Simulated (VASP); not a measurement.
# A VASP study of Nickel (LDA): structure first, properties next

Aim: relax Nickel with LDA, compute its properties on that cell and hold them against experiment. The steps: full relaxation (LDA), second relaxation, single point with fields (LDA), band structure (LDA), density of states (LDA), core-level energies (LDA) and electric field gradients (LDA). Left out of this account: 1 further run (phonons: it ended without a result to show). The start is a cell from a database of measured crystal structures.

Program: VASP 6.6.1. Level of theory: LDA, spin-polarised from a ferromagnetic start (one magnetic atom a cell); plane waves and PAW (Ni). Results are calculated unless marked as measured.

The experiments to compare with:

“Multiple origins of extra electron diffractions in fcc metals” (2023, arxiv:2311.10326) quotes from earlier work for Ni, face-centered cubic (literature value used as simulation input, 300 K): lattice constant a (cubic lattice parameter, quoted experimental value) 3.524 Å [literature value at ambient conditions, used as fixed simulation input].

This is a report of a sequence of runs, with most program output left out.

## 1. The structure

Before any relaxation, the start is as follows. The structure is cubic, space group Fm-3m (No. 225). The conventional cell has a = 3.524 Å, b = 3.524 Å, c = 3.524 Å, α = 90.00°, β = 90.00°, γ = 90.00°. Nearest to Ni lie 12 Ni at 2.49 Å.

Coordinates:

```xyz
1
Lattice="0.0000 1.7619 1.7619 1.7619 0.0000 1.7619 1.7619 1.7619 0.0000" Properties=species:S:1:pos:R:3 pbc="T T T"
Ni    0.0000    0.0000    0.0000
```

## 2. Full relaxation (LDA)

The start need not lie at this functional's minimum. ISIF = 3 frees volume, shape and positions, and EDIFFG sets the threshold on forces and stress at which the search stops. LDA, the lowest rung, knows the local density alone.

The input, INCAR:

```
SYSTEM = Ni
PREC = Accurate
ENCUT = 400
EDIFF = 1E-06
NELM = 100
ISMEAR = 1
SIGMA = 0.2
LREAL = .FALSE.
ALGO = Normal
GGA = CA
NBANDS = 11
ISPIN = 2
MAGMOM = 1
LMAXMIX = 4
LORBIT = 11
LWAVE = .FALSE.
LCHARG = .FALSE.
KPAR = 2
IBRION = 2
NSW = 60
ISIF = 3
EDIFFG = -0.01
```

The input, POSCAR:

```
Ni
1.0
    0.0000000000      1.7619350000      1.7619350000
    1.7619350000      0.0000000000      1.7619350000
    1.7619350000      1.7619350000      0.0000000000
Ni
1
Direct
    0.0000000000      0.0000000000      0.0000000000
```

The input, KPOINTS:

```
Automatic mesh
0
Gamma
9 9 9
0 0 0
```

Potentials, in the order of the species: Ni (LDA family, release 64).

Run with:

```sh
$ mpirun -np 2 vasp_std
```

Run time: 5 s. Hardware: 2 MPI ranks of AMD EPYC 9R45, shared host; peak memory 0.18 GiB; 9 s of CPU time.

The cell holds one magnetic atom, so no antiferromagnetic order fits into it. The k-mesh is coarse for a metal. After so large a change of volume the plane waves of the start cell no longer fit, so the final stress carries a basis-set error. The run keeps the 48 symmetry operations of its start, so it cannot find a distortion of lower symmetry.

Relaxation path:

| step | energy less that of the first step (eV) | largest force (eV/Å) | pressure (GPa) | volume (Å³) |
| --- | --- | --- | --- | --- |
| 1 | 0.0000 | 0.0000 | -19.12 | 10.94 |
| 2 | 0.0327 | 0.0000 | 34.64 | 9.00 |
| 3 | -0.0627 | 0.0000 | -0.51 | 10.00 |
| 4 | -0.0627 | 0.0000 | -0.05 | 9.98 |

| conventional cell, symmetrised | before | after | change |
| --- | --- | --- | --- |
| a (Å) | 3.524 | 3.418 | -3.0 % |
| b (Å) | 3.524 | 3.418 | -3.0 % |
| c (Å) | 3.524 | 3.418 | -3.0 % |
| volume (Å³/atom) | 10.94 | 9.98 | -8.8 % |

Final coordinates:

```xyz
1
Lattice="0.0000 1.7088 1.7088 1.7088 0.0000 1.7088 1.7088 1.7088 0.0000" Properties=species:S:1:pos:R:3 pbc="T T T"
Ni    0.0000    0.0000    0.0000
```

This step gave:

| Item | Value |
| --- | --- |
| electrons | 10 |
| bands | 11 |
| irreducible k-points | 35 |
| symmetry operations | 48 |
| free energy (TOTEN) | -6.597 eV |
| energy at zero smearing | -6.597 eV |
| Fermi energy | 10.29 eV |
| pressure | -0.04774 GPa |
| moment of the cell, from the last line of the log | 0.508 μB |
| metallic | yes |
| SCF cycles over all ionic steps | 37 |

Spin moment in the PAW sphere by atom:

| atom | spin moment in the PAW sphere (μB) |
| --- | --- |
| Ni1 | 0.510 |

It ends with forces that vanish by symmetry and a pressure of -0.05 GPa. The volume lies -8.8 % from that of the database's start, which holds the thermal and zero-point expansion of its experiment. LDA is known to overbind.

## 3. Second relaxation

A relaxation keeps the plane waves of the cell it began with, so it is repeated from the new cell, on a basis made for it. The mesh changes with the cell too.

INCAR is that of step 2.

The input, POSCAR:

```
Ni
1.0
    0.0000000000      1.7088411168      1.7088411168
    1.7088411168      0.0000000000      1.7088411168
    1.7088411168      1.7088411168      0.0000000000
Ni
1
Direct
    0.0000000000      0.0000000000      0.0000000000
```

The input, KPOINTS:

```
Automatic mesh
0
Gamma
10 10 10
0 0 0
```

Run with:

```sh
$ mpirun -np 2 vasp_std
```

Run time: 4.4 s. Hardware: 2 MPI ranks; peak memory 0.17 GiB.

Relaxation path:

| step | energy less that of the first step (eV) | largest force (eV/Å) | pressure (GPa) | volume (Å³) |
| --- | --- | --- | --- | --- |
| 1 | 0.0000 | 0.0000 | 0.92 | 9.98 |
| 2 | 0.0000 | 0.0000 | -0.95 | 10.06 |
| 3 | -0.0001 | 0.0000 | 0.01 | 10.02 |

| conventional cell, symmetrised | before | after | change |
| --- | --- | --- | --- |
| a (Å) | 3.418 | 3.423 | +0.1 % |
| b (Å) | 3.418 | 3.423 | +0.1 % |
| c (Å) | 3.418 | 3.423 | +0.1 % |
| volume (Å³/atom) | 9.98 | 10.02 | +0.4 % |

The relaxed structure:

```xyz
1
Lattice="0.0000 1.7114 1.7114 1.7114 0.0000 1.7114 1.7114 1.7114 0.0000" Properties=species:S:1:pos:R:3 pbc="T T T"
Ni    0.0000    0.0000    0.0000
```

This step gave:

| Quantity | Value |
| --- | --- |
| irreducible k-points | 47 |
| free energy (TOTEN) | -6.577 eV |
| energy at zero smearing | -6.576 eV |
| Fermi energy | 10.26 eV |
| pressure | 0.007063 GPa |
| moment of the cell, from the last line of the log | 0.6593 μB |
| SCF cycles over all ionic steps | 25 |

Spin moment in the PAW sphere by atom:

| atom | spin moment in the PAW sphere (μB) |
| --- | --- |
| Ni1 | 0.658 |

It ends with forces that vanish by symmetry and a pressure of 0.01 GPa.

## 4. Single point with fields (LDA)

The relaxed cell gets a fresh self-consistent run, on a basis set for its own volume, to fix the density and to check the remaining stress.

Edit INCAR of step 3 so:

```diff
@@ -16,7 +16,5 @@
 LWAVE = .FALSE.
-LCHARG = .FALSE.
-KPAR = 2
-IBRION = 2
-NSW = 60
-ISIF = 3
-EDIFFG = -0.01
+LCHARG = .TRUE.
+ISIF = 2
+LELF = .TRUE.
+LVHAR = .TRUE.
```

The input, POSCAR:

```
Ni
1.0
    0.0000000000      1.7113975412      1.7113975412
    1.7113975412      0.0000000000      1.7113975412
    1.7113975412      1.7113975412      0.0000000000
Ni
1
Direct
    0.0000000000      0.0000000000      0.0000000000
```

KPOINTS is that of step 3.

Run with:

```sh
$ mpirun -np 2 vasp_std
```

Run time: 3.4 s. Hardware: 2 MPI ranks; peak memory 0.16 GiB; 5.7 s of CPU time.

With spin, VASP writes an ELF for each channel.

This step gave:

* SCF cycles: 12
* bands: 12
* pressure: -0.2151 GPa
* moment of the cell, from the last line of the log: 0.6585 μB

Valence electrons inside each PAW sphere by angular momentum. Sphere charges, by row:

| atom | s (e) | p (e) | d (e) | tot (e) |
| --- | --- | --- | --- | --- |
| Ni1 | 0.537 | 0.575 | 8.362 | 9.474 |

Spin density in the ac plane of the conventional cell at fractional y = 0.000, with atoms of Ni within 0.2 Å of it.

Ten even steps from '_' (0.0 e/Å³) to '@' (1.3 e/Å³), each cell a mean:
```
%%**::__________________--##
==--..__________________..--
____________________________
____________________________
__________..::::..__________
__________--**##++..________
__________==%%@@##::________
__________--##%%**::________
__________..--==--..________
____________________________
____________________________
::..____________________..::
##++..__________________--**
@@##::__________________==%%
```
Columns run along a (3.4 Å), rows up along c (3.4 Å), edges of the conventional cell, whose origin can differ from the input's. Atoms in or near the plane, at fractional coordinates: Ni at (0.00, 0.00), Ni at (0.50, 0.50).

Valence density in the ac plane of the conventional cell at fractional y = 0.000, with atoms of Ni within 0.2 Å of it. It is the smooth field of the valence electrons, not physical close to the nuclei.

Ten even steps from '_' (0 e/Å³) to '@' (13 e/Å³), each cell a mean:
```
%%**::__________________--##
==--..__________________..--
..__________________________
____________________________
__________..::::::__________
__________--**##++::________
________..==%%@@##::________
__________--##%%**::________
__________..--==--..________
______________..____________
____________________________
::::____________________..::
##++::__________________--**
@@##::________________..==%%
```
Columns run along a (3.4 Å), rows up along c (3.4 Å), edges of the conventional cell, whose origin can differ from the input's. Atoms in or near the plane, at fractional coordinates: Ni at (0.00, 0.00), Ni at (0.50, 0.50).

Electrostatic potential energy in the ac plane of the conventional cell at fractional y = 0.000, with atoms of Ni within 0.2 Å of it. With pseudopotentials it is smooth inside the atoms' cores, unlike the true potential.

Ten even steps from '_' (-98 eV) to '@' (3 eV), each cell a mean:
```
__..++%%@@@@@@@@@@@@@@##==..
--==##%%@@@@@@@@@@@@@@%%**==
####%%@@@@@@@@@@@@@@@@@@%%##
@@@@@@@@@@%%%%%%%%@@@@@@@@@@
@@@@@@@@%%##++==**%%@@@@@@@@
@@@@@@@@##==....::**%%@@@@@@
@@@@@@@@##--____..==%%@@@@@@
@@@@@@@@##==..__..++%%@@@@@@
@@@@@@@@%%**==--==##%%@@@@@@
@@@@@@@@@@%%######%%@@@@@@@@
%%%%@@@@@@@@@@@@@@@@@@@@%%%%
==**%%@@@@@@@@@@@@@@@@%%##++
..::**%%@@@@@@@@@@@@@@##==..
__..==%%@@@@@@@@@@@@@@##--__
```
Columns run along a (3.4 Å; values clipped at the 3rd and 97th percentile), rows up along c (3.4 Å), edges of the conventional cell, whose origin can differ from the input's. Atoms in or near the plane, at fractional coordinates: Ni at (0.00, 0.00), Ni at (0.50, 0.50).

In this run the pressure is -0.22 GPa, small enough to go on.

## 5. Band structure (LDA)

The mesh alone shows little of the dispersion and can miss band extrema, so KPOINTS_OPT adds a path through the symmetry points after the self-consistent cycle.

The input, INCAR:

```
SYSTEM = Ni
PREC = Accurate
ENCUT = 400
EDIFF = 1E-06
NELM = 100
ISMEAR = 1
SIGMA = 0.2
LREAL = .FALSE.
ALGO = Normal
GGA = CA
NBANDS = 16
ISPIN = 2
MAGMOM = 0.657
LMAXMIX = 4
LORBIT = 11
LWAVE = .FALSE.
LCHARG = .FALSE.
KPAR = 2
```

POSCAR is that of step 4.

KPOINTS is that of step 4.

The input, KPOINTS_OPT:

```
Line mode
16
Line-mode
Reciprocal
  0.00000000   0.00000000   0.00000000 GAMMA
  0.50000000   0.00000000   0.50000000 X

  0.50000000   0.00000000   0.50000000 X
  0.50000000   0.25000000   0.75000000 W

  0.50000000   0.25000000   0.75000000 W
  0.37500000   0.37500000   0.75000000 K

  0.37500000   0.37500000   0.75000000 K
  0.00000000   0.00000000   0.00000000 GAMMA

  0.00000000   0.00000000   0.00000000 GAMMA
  0.50000000   0.50000000   0.50000000 L

  0.50000000   0.50000000   0.50000000 L
  0.62500000   0.25000000   0.62500000 U

  0.62500000   0.25000000   0.62500000 U
  0.50000000   0.25000000   0.75000000 W

  0.50000000   0.25000000   0.75000000 W
  0.50000000   0.50000000   0.50000000 L

  0.50000000   0.50000000   0.50000000 L
  0.37500000   0.37500000   0.75000000 K

  0.62500000   0.25000000   0.62500000 U
  0.50000000   0.00000000   0.50000000 X
```

Run with:

```sh
$ mpirun -np 2 vasp_std
```

Elapsed: 8.2 s, on 2 MPI ranks; peak memory 0.19 GiB.

This step gave:

| Quantity | Value |
| --- | --- |
| SCF cycles | 13 |
| bands | 16 |
| pressure | -0.09710 GPa |
| moment of the cell, from the last line of the log | 0.6592 μB |

Spin up. Electronic bands along the path, in eV, zero at the Fermi level; # counts the bands kept:

| point | #2 | #3 | #4 | #5 | #6 | #7 |
| --- | --- | --- | --- | --- | --- | --- |
| Γ | -2.62 | -2.62 | -2.62 | -1.31 | -1.31 | 24.45 |
| 0.53 of the way | -3.77 | -1.97 | -1.54 | -1.54 | -0.87 | 19.74 |
| X | -4.63 | -0.50 | -0.36 | -0.36 | 2.48 | 10.01 |
| 0.47 of the way | -4.35 | -1.64 | -0.83 | -0.36 | 4.37 | 10.16 |
| W | -3.35 | -3.35 | -1.40 | -0.36 | 8.21 | 8.21 |
| 0.47 of the way | -3.89 | -2.71 | -1.27 | -0.47 | 6.72 | 8.21 |
| K | -4.09 | -2.26 | -1.14 | -0.66 | 6.09 | 7.76 |
| 0.53 of the way | -3.27 | -2.47 | -1.95 | -1.79 | -0.54 | 16.61 |
| Γ | -2.62 | -2.62 | -2.62 | -1.31 | -1.31 | 24.45 |
| 0.47 of the way | -2.99 | -2.36 | -2.36 | -1.27 | -1.27 | 16.15 |
| L | -2.62 | -2.62 | -0.53 | -0.53 | -0.43 | 6.29 |
| 0.53 of the way | -3.33 | -2.58 | -2.02 | -0.63 | 3.23 | 6.58 |
| U | -4.09 | -2.26 | -1.14 | -0.66 | 6.09 | 7.76 |
| 0.53 of the way | -3.89 | -2.71 | -1.27 | -0.47 | 6.72 | 8.21 |
| W | -3.35 | -3.35 | -1.40 | -0.36 | 8.21 | 8.21 |
| 0.47 of the way | -3.52 | -2.81 | -1.84 | -0.64 | 3.92 | 6.74 |
| L | -2.62 | -2.62 | -0.53 | -0.53 | -0.43 | 6.29 |
| 0.47 of the way | -3.18 | -2.44 | -2.15 | -0.61 | 2.70 | 6.50 |
| K | -4.09 | -2.26 | -1.14 | -0.66 | 6.09 | 7.76 |
| jump to U | -4.09 | -2.26 | -1.14 | -0.66 | 6.09 | 7.76 |
| 0.47 of the way | -4.46 | -1.24 | -0.72 | -0.45 | 3.85 | 10.07 |
| X | -4.63 | -0.50 | -0.36 | -0.36 | 2.48 | 10.01 |

Spin down. Electronic bands along the path, in eV, zero at the Fermi level; # counts the bands kept:

| point | #1 | #2 | #3 | #4 | #5 | #6 | #7 |
| --- | --- | --- | --- | --- | --- | --- | --- |
| Γ | -9.53 | -1.95 | -1.95 | -1.95 | -0.70 | -0.70 | 24.44 |
| 0.53 of the way | -6.14 | -3.17 | -1.47 | -0.84 | -0.84 | -0.24 | 19.89 |
| X | -4.77 | -4.07 | 0.14 | 0.40 | 0.40 | 2.55 | 10.32 |
| 0.47 of the way | -4.38 | -3.80 | -1.05 | -0.21 | 0.40 | 4.60 | 10.46 |
| W | -3.75 | -2.79 | -2.79 | -0.80 | 0.40 | 8.46 | 8.46 |
| 0.47 of the way | -3.83 | -3.35 | -2.15 | -0.67 | 0.29 | 6.99 | 8.46 |
| K | -3.95 | -3.58 | -1.70 | -0.53 | 0.10 | 6.36 | 8.01 |
| 0.53 of the way | -6.47 | -2.67 | -1.87 | -1.25 | -1.20 | 0.11 | 16.83 |
| Γ | -9.53 | -1.95 | -1.95 | -1.95 | -0.70 | -0.70 | 24.44 |
| 0.47 of the way | -7.42 | -2.39 | -1.71 | -1.71 | -0.63 | -0.63 | 16.35 |
| L | -4.88 | -2.02 | -2.02 | -0.38 | 0.18 | 0.18 | 6.72 |
| 0.53 of the way | -4.03 | -2.88 | -2.03 | -1.41 | 0.09 | 3.56 | 6.96 |
| U | -3.95 | -3.58 | -1.70 | -0.53 | 0.10 | 6.36 | 8.01 |
| 0.53 of the way | -3.83 | -3.35 | -2.15 | -0.67 | 0.29 | 6.99 | 8.46 |
| W | -3.75 | -2.79 | -2.79 | -0.80 | 0.40 | 8.46 | 8.46 |
| 0.47 of the way | -3.76 | -3.09 | -2.25 | -1.23 | 0.09 | 4.24 | 7.09 |
| L | -4.88 | -2.02 | -2.02 | -0.38 | 0.18 | 0.18 | 6.72 |
| 0.47 of the way | -4.19 | -2.71 | -1.92 | -1.54 | 0.11 | 3.04 | 6.89 |
| K | -3.95 | -3.58 | -1.70 | -0.53 | 0.10 | 6.36 | 8.01 |
| jump to U | -3.95 | -3.58 | -1.70 | -0.53 | 0.10 | 6.36 | 8.01 |
| 0.47 of the way | -4.51 | -3.90 | -0.63 | -0.09 | 0.31 | 4.07 | 10.37 |
| X | -4.77 | -4.07 | 0.14 | 0.40 | 0.40 | 2.55 | 10.32 |

There is no gap at this level.

Spin up: of the bands kept, 1 crosses the Fermi level on this path. Spin down: of the bands kept, 4 cross the Fermi level on this path.

## 6. Density of states (LDA)

A density of states needs more k-points than a total energy; ISMEAR = -5 takes tetrahedra, and LORBIT projects the states on the PAW spheres. The mesh is finer than in the run before.

Edit INCAR of step 5 so:

```diff
@@ -5,3 +5,3 @@
 NELM = 100
-ISMEAR = 1
+ISMEAR = -5
 SIGMA = 0.2
@@ -18 +18,2 @@
 KPAR = 2
+NEDOS = 2001
```

POSCAR is that of step 5.

The input, KPOINTS:

```
Automatic mesh
0
Gamma
14 14 14
0 0 0
```

Run with:

```sh
$ mpirun -np 2 vasp_std
```

The job ended after 7 s (2 MPI ranks; peak memory 0.19 GiB; 13 s of CPU time).

With tetrahedra the forces and stress of a metal are not exact derivatives of the energy.

Numbers from this step:

* SCF cycles: 12
* irreducible k-points: 104
* free energy (TOTEN): -6.581 eV
* Fermi energy: 10.24 eV
* pressure: -0.9178 GPa
* moment of the cell, from the last line of the log: 0.5517 μB
* DOS at the Fermi level: 1.760 states/eV/cell

Spin moment in the PAW sphere by atom:

| atom | spin moment in the PAW sphere (μB) |
| --- | --- |
| Ni1 | 0.553 |

(Part 1 of 2 ends here.)

[Lines on the potential files, build, host, timing and source positions are cut from VASP's logs without a mark.]

[Logs are printed without paths, hosts, clocks, repeated set-up lines and the standing remarks that a program may print on its own settings, such as how far it seeks lower states.]

[Hosts, paths, dates, database ids (printed as entryN), source tags and the programs' standing remarks are cut or masked in the printed files.]

[A measured line is paired with the nearest computed mode of its activity, which favours agreement.]

[In band tables of VASP the shares of atoms and orbitals are scaled to a sum of 1 inside the atoms' spheres.]
